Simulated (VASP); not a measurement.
# YTe (Fm-3m) in VASP: a series of runs, part 2 of 2

VASP 6.6.1. The steps go on from the part before.

### 3 Relaxation of cell and atoms, r2SCAN

This run uses another cell than the first one, of 28.09 Å³/atom.

Input file POSCAR:

```
YTe
1.0
    0.0000000000      3.0400000000      3.0400000000
    3.0400000000      0.0000000000      3.0400000000
    3.0400000000      3.0400000000      0.0000000000
Y Te
1 1
Direct
    0.5000000000      0.5000000000      0.5000000000
    0.0000000000      0.0000000000      0.0000000000
```

Input file INCAR.step1:

```
PREC = Accurate
ENCUT = 600
ISMEAR = -1
SIGMA = 0.08
LREAL = F
LASPH = T
NELM = 100
GGA = PE
ALGO = Normal
EDIFF = 1E-4
LWAVE = T
LCHARG = F
```

Input file INCAR.step2:

```
PREC = Accurate
ENCUT = 600
EDIFF = 1E-7
ISMEAR = -1
SIGMA = 0.08
LREAL = F
LASPH = T
NELM = 100
ALGO = Normal
ISIF = 3
LWAVE = F
LCHARG = F
METAGGA = R2SCAN
LMIXTAU = T
IBRION = 2
NSW = 100
EDIFFG = -0.002
ISTART = 1
```

Input file KPOINTS:

```
Automatic mesh
0
Gamma
  12 12 12
```

Potentials or basis: VASP PAW PBE potentials, release 64 (Y_sv, Te).

The run is started by

```bash
$ cat potpaw_PBE.64/Y_sv/POTCAR potpaw_PBE.64/Te/POTCAR > POTCAR
$ cp INCAR.step1 INCAR
$ mpirun -np 1 vasp_std > vasp.out
$ cp INCAR.step2 INCAR
$ mpirun -np 1 vasp_std > vasp.out
```

OUTCAR:

```text
PREC = Accurate
   ENCUT = 600
   EDIFF = 1E-7
   ISMEAR = -1
   LREAL = F
   LASPH = T
   NELM = 100
   ISIF = 3
   METAGGA = R2SCAN
   IBRION = 2
   NSW = 100
   EDIFFG = -0.002
   ISTART = 1

 ion  position               nearest neighbor table
   1  0.500  0.500  0.500-   2 3.04   2 3.04   2 3.04   2 3.04   2 3.04   2 3.04
   2  0.000  0.000  0.000-   1 3.04   1 3.04   1 3.04   1 3.04   1 3.04   1 3.04

  LATTYP: Found a face centered cubic cell.
 ALAT       =     6.0800000000

  Lattice vectors:

 A1 = (   0.0000000000,   3.0400000000,   3.0400000000)
 A2 = (   3.0400000000,   0.0000000000,   3.0400000000)
 A3 = (   3.0400000000,   3.0400000000,   0.0000000000)

Analysis of symmetry for initial positions (statically):
=====================================================================
 Subroutine PRICEL returns:
 Original cell was already a primitive cell.

 Routine SETGRP: Setting up the symmetry group for a
 face centered cubic supercell.

 Subroutine GETGRP returns: Found 48 space group operations
 (whereof 48 operations were pure point group operations)
 out of a pool of 48 trial point group operations.

The static configuration has the point symmetry O_h .

Analysis of symmetry for dynamics (positions and initial velocities):
=====================================================================
 Subroutine PRICEL returns:
 Original cell was already a primitive cell.
[... 339 lines left out ...]

 Free energy of the ion-electron system (eV)
  ---------------------------------------------------
  ext. energy  EPLUGINS =         0.00000000
  ---------------------------------------------------
  free energy    TOTEN  =       -48.77003055 eV

  energy without entropy =      -48.74859262  energy(sigma->0) =      -48.75931159

 E-fermi :   6.9774     XC(G=0): -10.2222

 val. band max:        6.9704437872   @ k =  -0.0833   0.0833   0.0000
 cond. band min:       7.0123961614   @ k =   0.1667   0.0000   0.0000
 fundamental gap:      0.0419523742
 Fermi energy:         6.9774197020

 k-point     1 :       0.0000    0.0000    0.0000
  band No.  band energies     occupation
      1     -38.6947      2.00000
      2     -18.0227      2.00000
      3     -18.0227      2.00000
      4     -18.0227      2.00000
      5      -6.9240      2.00000
      6       4.2891      2.00000
      7       4.2891      2.00000
      8       4.2891      2.00000
      9       6.7001      1.93945
     10       6.7001      1.93945
     11       6.7001      1.93945
     12       7.2720      0.04912
[... 331 lines left out ...]
 k-point    24 :      -0.4167    0.1667    0.0000
  band No.  band energies     occupation
      1     -38.6882      2.00000
      2     -18.1323      2.00000
      3     -18.0489      2.00000
      4     -18.0321      2.00000
      5      -5.8704      2.00000
      6       0.6130      2.00000
      7       2.2383      2.00000
      8       2.4831      2.00000
      9       8.0603      0.00000
     10       8.4853      0.00000
     11       8.6098      0.00000
     12       9.9273      0.00000

 [... further k-points ...]

------------------------ aborting loop because EDIFF is reached ----------------------------------------

  FORCE on cell =-STRESS in cart. coord.  units (eV):
  Direction    XX          YY          ZZ          XY          YZ          ZX
  --------------------------------------------------------------------------------------
  -------------------------------------------------------------------------------------
  Total        0.0027656      0.0027656      0.0027656     -0.0000000      0.0000000      0.0000000
  in kB        0.0756037      0.0756037      0.0756037     -0.0000000      0.0000000      0.0000000
  external PRESSURE =       0.0756037 kB  Pullay stress =       0.0000000 kB
[... 17 lines left out ...]
  FREE ENERGIE OF THE ION-ELECTRON SYSTEM (eV)
  ---------------------------------------------------
  free  energy   TOTEN  =       -48.7700305501 eV

  energy  without entropy=      -48.7485926232  energy(sigma->0) =      -48.75931159

 reached required accuracy - stopping structural energy minimisation
```

OSZICAR.step1:

```text
N       E                     dE             d eps       ncg     rms          rms(c)
DAV:   1     0.635209672453E+02    0.63521E+02   -0.84441E+03  1736   0.137E+03
DAV:   2    -0.827753250844E+01   -0.71798E+02   -0.68724E+02  2168   0.255E+02
DAV:   3    -0.125408503938E+02   -0.42633E+01   -0.42076E+01  2956   0.458E+01
DAV:   4    -0.126780503452E+02   -0.13720E+00   -0.13657E+00  2376   0.724E+00
DAV:   5    -0.126811517997E+02   -0.31015E-02   -0.31001E-02  2416   0.101E+00    0.231E+01
DAV:   6    -0.122563731095E+02    0.42478E+00   -0.91546E-01  2024   0.562E+00    0.163E+01
DAV:   7    -0.122220979734E+02    0.34275E-01   -0.75582E-01  2496   0.504E+00    0.304E+00
DAV:   8    -0.122018353311E+02    0.20263E-01   -0.19324E-01  1944   0.280E+00    0.346E-01
DAV:   9    -0.122009793457E+02    0.85599E-03   -0.12959E-02  2160   0.804E-01    0.151E-01
DAV:  10    -0.122009585872E+02    0.20758E-04   -0.40127E-04  2068   0.176E-01
   1 F= -.12200959E+02 E0= -.12190291E+02  d E =-.213344E-01
```

Run time: 13 min. Hardware: 1 thread of Intel Xeon 6975P-C (Granite Rapids), shared host; peak memory 0.29 GiB.

Results:

| Quantity | Value |
| --- | --- |
| Free energy | -48.7700 eV |
| Relaxed volume | 29.30 Å³/atom |
| Relaxed cell | a = 4.360 Å, b = 4.360 Å, c = 4.360 Å, α = 60.00°, β = 60.00°, γ = 60.00° |
| Space group after relaxing (to 0.1 Å) | Fm-3m (No. 225) |
| Energy gained by relaxing | 11.1 meV/atom |
| Ionic steps | 16 |
| Pressure after relaxing | 0.0 GPa |
| Band gap on the k mesh | zero (an odd number of electrons rules out a gap without spin polarisation) |

Step by step:
```
step  energy change (eV)  largest force (eV/Å)  pressure (GPa)  volume (Å³)
   1              0.0000                0.0000            3.05        56.19
   2             -0.0085                0.0000           -2.09        60.65
   3             -0.0222                0.0000           -0.01        58.62
   4             -0.0222                0.0000            0.05        58.57
   5             -0.0222                0.0000            0.05        58.57
   6             -0.0222                0.0000            0.06        58.58
   7             -0.0222                0.0000            0.04        58.58
   8             -0.0222                0.0000            0.04        58.58
   9             -0.0222                0.0000            0.04        58.58
  10             -0.0222                0.0000            0.04        58.58
  11             -0.0222                0.0000            0.04        58.58
  12             -0.0222                0.0000            0.04        58.58
  13             -0.0222                0.0000            0.05        58.58
  14             -0.0222                0.0000            0.05        58.58
  15             -0.0222                0.0000            0.02        58.59
  16             -0.0222                0.0000            0.01        58.61
```

Final structure:
```
Y Te
1.0
     0.00000    3.08300    3.08300
     3.08300    0.00000    3.08300
     3.08300    3.08300    0.00000
Y Te
1 1
Direct
  0.50000 0.50000 0.50000
  0.00000 0.00000 0.00000
```

Caveat: the highest band is partly filled, so the run has too few bands; the PAW data sets were made with another functional, which shifts forces and pressure a little; spin-orbit coupling is left out, which moves the levels of the heavy elements; an odd number of electrons without spin polarisation forces a metal; a magnetic or distorted state may lie lower. Zero-point motion and thermal expansion aren't in these numbers.

The gap in the log of VASP goes by the Fermi energy; the results here count the filled bands.